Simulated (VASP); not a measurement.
Write the native input for VASP 6.6.1 that does the following.

* Task: single point
* Functional: PBE
* Potentials or basis: VASP PAW PBE potentials, release 64 (B, Te)
* Cutoff: 520 eV
* k mesh: 14 × 14 × 14
* Occupations: gaussian, width 0.1 eV
* Spin: no spin polarisation
* Dipole correction: no
* Further INCAR settings: ALGO = Normal; EDIFF = 1e-06; NBANDS = 12

The structure of BTe lies in POSCAR:

```
BTe
1.0
    0.0000000000      2.5471938687      2.5471938687
    2.5471938687      0.0000000000      2.5471938687
    2.5471938687      2.5471938687      0.0000000000
B Te
1 1
Direct
    0.0000000000      0.0000000000      0.0000000000
    0.5000000000      0.5000000000      0.5000000000
```

The cell isn't the ideal one: In -> B on all its sites, cell and atoms relaxed.

One way to write it, as run:

INCAR

```
  PREC = Accurate
  ENCUT = 520
  EDIFF = 1E-6
  ISMEAR = 0
  SIGMA = 0.1
  LREAL = F
  LASPH = T
  NELM = 80
  ALGO = Normal
  ISIF = 2
  LWAVE = F
  LCHARG = F
  GGA = PE
  NBANDS = 12
```

KPOINTS

```
Automatic mesh
0
Gamma
  14 14 14
```

Potentials or basis: VASP PAW PBE potentials, release 64 (B, Te).

Launch:

```console
$ cat potpaw_PBE.64/B/POTCAR potpaw_PBE.64/Te/POTCAR > POTCAR
$ mpirun -np 1 vasp_std > vasp.out
```

It gave:

| Quantity | Value |
| --- | --- |
| Pressure | 0.0 GPa |
| Band gap on the k mesh | none (metal or under the smearing width) |

It took 18 s on 1 thread of AMD EPYC 9R45 96-Core Processor (Zen 5), with other jobs on the host, peak memory 0.16 GiB.
